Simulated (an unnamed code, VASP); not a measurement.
# Ge (Germanium) in two plane-wave programs, part 2 of 2

One calculation is typed for both programs; each brings its own data sets. How far apart do they land? The cell is taken from a series of runs on this material, whose earlier steps may have relaxed, scaled, displaced or heated it; both programs get it as it stands.

VASP 6.6.1 and the unnamed code.

So far: Set-up; VASP: zone-centre phonons, PBEsol.

This is not the structure that Ge takes at ambient pressure and room temperature (diamond type); it is a model or a phase of other conditions.

**2. VASP: zone-centre phonons, PBEsol (continued)**

Level of this step: PBEsol; plane waves and PAW (Ge_d) (VASP).

Numbers of over 12 decimals in the logs are rounded to 6 here.

OUTCAR, selected parts (step 2):

```text
ion  position               nearest neighbor table
   1  0.500  0.500  0.500-   2 2.45   2 2.45   2 2.45   2 2.45
   2  0.750  0.750  0.750-   1 2.45   1 2.45   1 2.45   1 2.45

  LATTYP: Found a body centered tetragonal cell.
 ALAT       =     4.0487361305
 C/A-ratio  =     1.3597522503

 Subroutine GETGRP returns: Found  4 space group operations
 (whereof  2 operations were pure point group operations)

The static configuration has the point symmetry C_1h.
 The point group associated with its full space group is C_2h.

   k-points           NKPTS =   1728   k-points in BZ     NKDIM =   1728   number of bands    NBANDS=     20

   dimension x,y,z NGX =    30 NGY =   30 NGZ =   30
   dimension x,y,z NGXF=    60 NGYF=   60 NGZF=   60

   ENCUT  =  500.0 eV  36.75 Ry    6.06 a.u.   7.24  7.24  7.38*2*pi/ulx,y,z

   NELECT =      28.0000    total number of electrons

 k-points in reciprocal lattice and weights: Points of the shifted mesh
   0.04166667  0.04166667  0.04166667       0.001
   0.04166667  0.04166667  0.12500000       0.001
   0.04166667  0.04166667  0.20833333       0.001
   0.04166667  0.04166667  0.29166667       0.001
   0.04166667  0.04166667  0.37500000       0.001
   0.04166667  0.04166667  0.45833333       0.001
   0.04166667  0.04166667  0.54166667       0.001
   0.04166667  0.04166667  0.62500000       0.001
   0.04166667  0.04166667  0.70833333       0.001
[...]
0.95833333  0.95833333  0.87500000       0.001
   0.95833333  0.95833333  0.95833333       0.001

 average (electrostatic) potential at core
       1 -74.1345       2 -74.1345

  Total       -0.0384747     -0.0384747      0.7052812     -0.0014664     -0.0025382     -0.0025382
  in kB       -1.3661491     -1.3661491     25.0429032     -0.0520675     -0.0901248     -0.0901248
  external PRESSURE =       7.4368684 kB  Pullay stress =       0.0000000 kB

  energy-cutoff  :      500.00
  volume of cell :       45.12
      direct lattice vectors                 reciprocal lattice vectors
     0.000000000  2.862888773  2.752639032    -0.174648769  0.174648769  0.181643868
     2.862888773  0.000000000  2.752639032     0.174648769 -0.174648769  0.181643868
     2.862888773  2.862888773  0.000000000     0.174648769  0.174648769 -0.181643868

 POSITION                                       TOTAL-FORCE (eV/Angst)
 -----------------------------------------------------------------------------------
      2.86272      2.86272      2.75255         0.000083      0.000083      0.000041
      4.29450      4.29450      4.12905        -0.000083     -0.000083     -0.000041
 -----------------------------------------------------------------------------------
    total drift:                               -0.000000     -0.000000      0.000000

 Eigenvectors and eigenvalues of the dynamical matrix
 ----------------------------------------------------

   1 f  =    8.786037 THz    55.204299 2PiTHz  293.070651 cm-1    36.336113 meV
             X         Y         Z           dx          dy          dz
      2.862718  2.862718  2.752550    -0.499920   -0.499920    0.012612
      4.294503  4.294503  4.129048     0.499920    0.499920   -0.012612

   2 f  =    8.779768 THz    55.164912 2PiTHz  292.861549 cm-1    36.310188 meV
             X         Y         Z           dx          dy          dz
      2.862718  2.862718  2.752550     0.500000   -0.500000   -0.000000
      4.294503  4.294503  4.129048    -0.500000    0.500000   -0.000000

   3 f  =    8.718185 THz    54.777970 2PiTHz  290.807338 cm-1    36.055498 meV
             X         Y         Z           dx          dy          dz
      2.862718  2.862718  2.752550    -0.008918   -0.008918   -0.706994
      4.294503  4.294503  4.129048     0.008918    0.008918    0.706994

   4 f  =    0.000000 THz     0.000000 2PiTHz    0.000001 cm-1     0.000000 meV
             X         Y         Z           dx          dy          dz
      2.862718  2.862718  2.752550     0.263923   -0.393859    0.524614
      4.294503  4.294503  4.129048     0.263923   -0.393859    0.524614

   5 f/i=    0.000000 THz     0.000000 2PiTHz    0.000002 cm-1     0.000000 meV
             X         Y         Z           dx          dy          dz
      2.862718  2.862718  2.752550     0.652902    0.102755   -0.251318
      4.294503  4.294503  4.129048     0.652902    0.102755   -0.251318

   6 f/i=    0.000000 THz     0.000001 2PiTHz    0.000006 cm-1     0.000001 meV
             X         Y         Z           dx          dy          dz
      2.862718  2.862718  2.752550     0.063749    0.578201    0.402020
      4.294503  4.294503  4.129048     0.063749    0.578201    0.402020

 ELASTIC MODULI CONTR FROM IONIC RELAXATION (kBar)
 Direction    XX          YY          ZZ          XY          YZ          ZX
 --------------------------------------------------------------------------------
 XX          -0.0127     -0.0059     -0.0073      0.1973      1.7035      0.2850
 YY          -0.0059     -0.0127     -0.0073     -0.0082      0.5414      1.6537
 ZZ          -0.0073     -0.0073     -0.0109      1.2497      0.7395      0.8143
 XY           0.1973     -0.0082      1.2497   -270.4268      3.3645     -0.7766
 YZ           1.7035      0.5414      0.7395      3.3645   -239.4805      2.3564
 ZX           0.2850      1.6537      0.8143     -0.7766      2.3564   -240.3512
 --------------------------------------------------------------------------------
```

**3. The unnamed code: zone-centre phonons, PBEsol**

The unnamed code runs on its PAW soft_1 files.

The same cell, functional, mesh and smearing now go to the unnamed code, which takes its cutoff from its data sets.

Input file input.yaml:

```yaml
crystal:
  lattice:
    - [0.0, 2.8628887731, 2.7526390321]
    - [2.8628887731, 0.0, 2.7526390321]
    - [2.8628887731, 2.8628887731, 0.0]
  atoms:
    - { symbol: Ge, position: [0.4999838114, 0.4999838114, 0.4999567087] }
    - { symbol: Ge, position: [0.7500161886, 0.7500161886, 0.7500432913] }
kpoints:
  mp_grid: { grid: [12, 12, 12], shift: [0.5, 0.5, 0.5] }
hamiltonian:
  xc: pbesol
  pseudopotentials: { kind: paw, paw: { folder: soft_1 }, xc_functional: pbe }
scf:
  occupations: { method: gaussian, width: 0.015 }
output:
  eigenvalues: true
phonons:
  method: dfpt
```

Started as:

```
$ dft run input.yaml --threads 4 --pin off --max-ram 10240MiB --backend cpu --events-out ev --progress --plain --runs-dir out
```

What it wrote:

```text
Engine: dft, aarch64-unknown-linux-gnu
Pseudopotentials: kind: paw
Pseudopotential: Ge, paw, valence charge 14, recommended cutoff 420 eV (normal), soft_1/Ge.paw
Functional definition: PBEsol
  exchange = pbesol_x
  correlation = pbesol_c
Crystal: 2 atoms, lattice volume = 45.122 Å³
Basis set: ecut = 420 eV, 909 PW (Γ), exchange–correlation on 64×64×64 points (8 copies of the dense FFT grid, shifted against one another)
Bands: 18, of which v1, the nominal top of the filled ones, is band 14 counted from 1 (13 counted from 0)
Symmetry: 4 space group operations
k-points: 864 of 1728 (irreducible under 1 space group operation, time reversal used)
Non-local potential: Ge, projectors of the file, l = 0: 2, l = 1: 2, l = 2: 3, l = 3: 1
PAW form: soft (Blöchl's): semilocal exchange-correlation on the pseudo side does not see the compensation charge
PAW frozen core: Ge, regenerated for the run's functional, and the local potential with it (the file was generated under x = pbe(κ = 0.804, μ = 0.219515), c = pbe(β = 0.066725))
PAW one-centre angular grid: Ge, 590 points (default); XC on 64 Gauss nodes
Initial density: superposition of atomic densities (chi_scale 0.1, normalization cell)
Initial wavefunctions: pseudopotential atomic-orbital guess
Functional: x = pbesol(κ = 0.804, μ = 0.123457), c = pbesol(β = 0.046)
SCF iter   1: F=—  HF=-8507.066982 eV  |F-HF|=—  |Δ(HF+E_count)|=         —  Δρ=3.53e-2  dr2=4.49e-1  ethr=3.10e-3  ⟨swp⟩=6.0  Hψ=72042  notcnv=0
preconditioner: auto → none  [insulator: Δε(μ)=0.149 eV  Ē_g=23.296 eV  σ=0.015 eV  W_gap=1.00  n_scr=14 (ndim 8)  ℏωp=29.3 eV  f_vac=0.000  D(μ)=0.00/eV (n_scr^D=0)  ε∞_Penn≈2.6]
SCF iter   2: F=—  HF=-8507.002663 eV  |F-HF|=—  |Δ(HF+E_count)|=   6.43e-2  Δρ=1.69e-2  dr2=8.49e-2  ethr=1.60e-3  ⟨swp⟩=2.0  Hψ=25581  notcnv=0
SCF iter   3: F=—  HF=-8506.995976 eV  |F-HF|=—  |Δ(HF+E_count)|=   6.69e-3  Δρ=1.63e-3  dr2=3.11e-4  ethr=3.03e-4  ⟨swp⟩=2.7  Hψ=22353  notcnv=0
SCF iter   4: F=—  HF=-8506.996132 eV  |F-HF|=—  |Δ(HF+E_count)|=   1.57e-4  Δρ=2.64e-4  dr2=2.18e-5  ethr=1.11e-6  ⟨swp⟩=2.0  Hψ=26324  notcnv=0
SCF iter   5: F=—  HF=-8506.996080 eV  |F-HF|=—  |Δ(HF+E_count)|=   5.23e-5  Δρ=8.94e-5  dr2=2.69e-6  ethr=7.77e-8  ⟨swp⟩=2.0  Hψ=27649  notcnv=0
SCF iter   6: F=—  HF=-8506.996078 eV  |F-HF|=—  |Δ(HF+E_count)|=   2.59e-6  Δρ=2.37e-5  dr2=1.64e-7  ethr=9.60e-9  ⟨swp⟩=2.0  Hψ=27648  notcnv=0
SCF iter   7: F=—  HF=-8506.996077 eV  |F-HF|=—  |Δ(HF+E_count)|=   1.33e-7  Δρ=2.34e-6  dr2=1.45e-9  ethr=5.85e-10  ⟨swp⟩=2.0  Hψ=27648  notcnv=0
SCF iter   8: F=-8506.996077 eV  HF=-8506.996077 eV  |F-HF|=0.00e0  |Δ(HF+E_count)|=  8.02e-10  Δρ=7.09e-8  dr2=1.82e-12  ethr=1.00e-12  ⟨swp⟩=4.2  Hψ=83092  notcnv=0
SCF 1 converged in 8 iterations: F = -8506.996077 eV  dr2 = 1.82e-12
  greatest PAW one-centre occupation: 0.998 electrons in one spin orbital (limit 2), on the Ge atom at site 1 (counted from 0), in its partial waves of l = 2
DFPT response loops at Γ: preconditioner auto → Kerker (q_TF=auto, 2.520 Å⁻¹) (partly filled bands, converged f_vac=0.057); β = 1.00, the filter's whole step (`scf.mixing.beta` (0.50) is not read by the response loops under this deck's `scf.mixing.preconditioner`; to damp them name `kerker` or `kerker_dos`, under which they read `scf.mixing.beta`, and type it under 1.00, their step now; both keys bind the ground state too); Broyden in place of MSR1
SCF converged after 8 iterations
Free energy (F): -8506.996077 eV
Harris-Foulkes:  -8506.996077 eV  (|F-HF|=0.00e0)
Internal energy: -8506.996077 eV  (E = F + TS)
E sigma→0 (E₀):  -8506.996077 eV
Entropy (-TS):   -0.000000 eV (-0.000 meV/atom)
Fermi energy:    8.537655 eV
--- Per-component energies (eV) ---
  E_band       = -302.574648
  E_kinetic    = 185.950473
  E_local      = -4497.802216  (includes V_loc(G=0)·N_el)
  E_nonlocal   = 438.862683
  E_hartree    = 2142.150806
  E_xc         = -142.308769
  E_vxc        = -130.482164  (∫ρ·V_xc dr)
  E_paw        = -3944.822756  (= ΣΔE_a)
  E_vpaw       = -583.404963  (= ΣTr[D̂ρ^β])
  E_aug_tail   = 0.000030  (compensation charges beyond the density's cutoff)
  E_ewald      = -2690.862203
  E_core_change = 1.835876  (= ΣΔE_core)
  E_smearing   = -0.000000  (= −TS)
  E_closure    = -0.000000  (closes the sum)
  Σ components = -8506.996077   (vs F -8506.996077, Δ=0.00e0)
--- Band table (eV; the first three rows and the last of 864) ---
  k-point 0: bands = [... 10 lower, -4.3396, 7.6998, 8.3111, 8.5057, 9.0740, 10.9244, 11.1137, 11.1384]
  k-point 1: bands = [... 10 lower, -4.2284, 6.5062, 8.0793, 8.2237, 9.6009, 11.2305, 11.3666, 11.6442]
  k-point 2: bands = [... 10 lower, -3.9506, 4.9681, 7.6181, 7.8837, 9.5302, 11.6267, 11.9236, 12.8412]
  k-point 863: bands = [... 10 lower, -2.2443, 0.8328, 6.6646, 7.1295, 8.8203, 12.0144, 12.3668, 15.5448]
--- Phonons (Γ-DFPT): 2 representative perturbations + reference, on 864 of 1728 k-points (Σ response iterations 6) ---
  k mesh reduced under 1 symmetry operation, with k and −k counted as one. Each operation leaves every solved perturbation unchanged. A smaller set is not used because it would not reduce the number of displacements times k-points to solve
  ASR residual: 2.542e-5 → 0.000e0 eV/Å²; symmetrization residual: 3.083e-6 eV/Å²
  ASR residual per site (eV/Å²): 2.54e-5 2.54e-5
  Γ frequencies (cm⁻¹): 0.00 0.00 0.00 290.34 292.70 292.90
  non-analytic LO–TO correction: not included (Born effective charges unavailable; polar crystals: no LO–TO splitting at Γ)
```

It took 49 s on 4 threads of Arm Neoverse V2, shared host; peak memory 2.3 GiB.

The column dr2 measures how far the density is from self-consistency, as an energy; F and HF (Harris–Foulkes) agree once it is small.

**4. Differences**

Known differences besides the potentials themselves: the cutoff is 420 eV in the unnamed code and 500 eV in VASP; the unnamed code makes its cores anew for this functional, VASP keeps those of its PBE data sets. Total energies have different zeros and are not compared.

Both answers:

```csv
quantity,unnamed code,VASP,difference
optical mode 1 (cm⁻¹),290.3,290.8,-0.16 %
optical mode 2 (cm⁻¹),292.7,292.9,-0.06 %
optical mode 3 (cm⁻¹),292.9,293.1,-0.06 %
```

Modes are paired by rising frequency, not by their patterns, so a pair may set unlike modes beside each other; they are those without the splitting of longitudinal modes.

**5. What came out**

- r.m.s. difference of the optical zone-centre modes, each program's sorted by frequency (zone-centre phonons, PBEsol): 0.30 cm⁻¹

In words: The r.m.s. difference of the optical zone-centre modes, each program's sorted by frequency is 0.30 cm⁻¹ (zone-centre phonons, PBEsol). How closely two codes agree says nothing of how well the functional describes the real material.

[Lines on the potential files, build, host, timing and source positions are cut from VASP's logs without a mark.]

[Logs are printed without paths, hosts, clocks, repeated set-up lines and the standing remarks that a program may print on its own settings, such as how far it seeks lower states.]

[Hosts, paths, dates, database ids (printed as entryN), source tags and the programs' standing remarks are cut or masked in the printed files.]

[VASP runs that did not converge can be left out without a line of their own.]
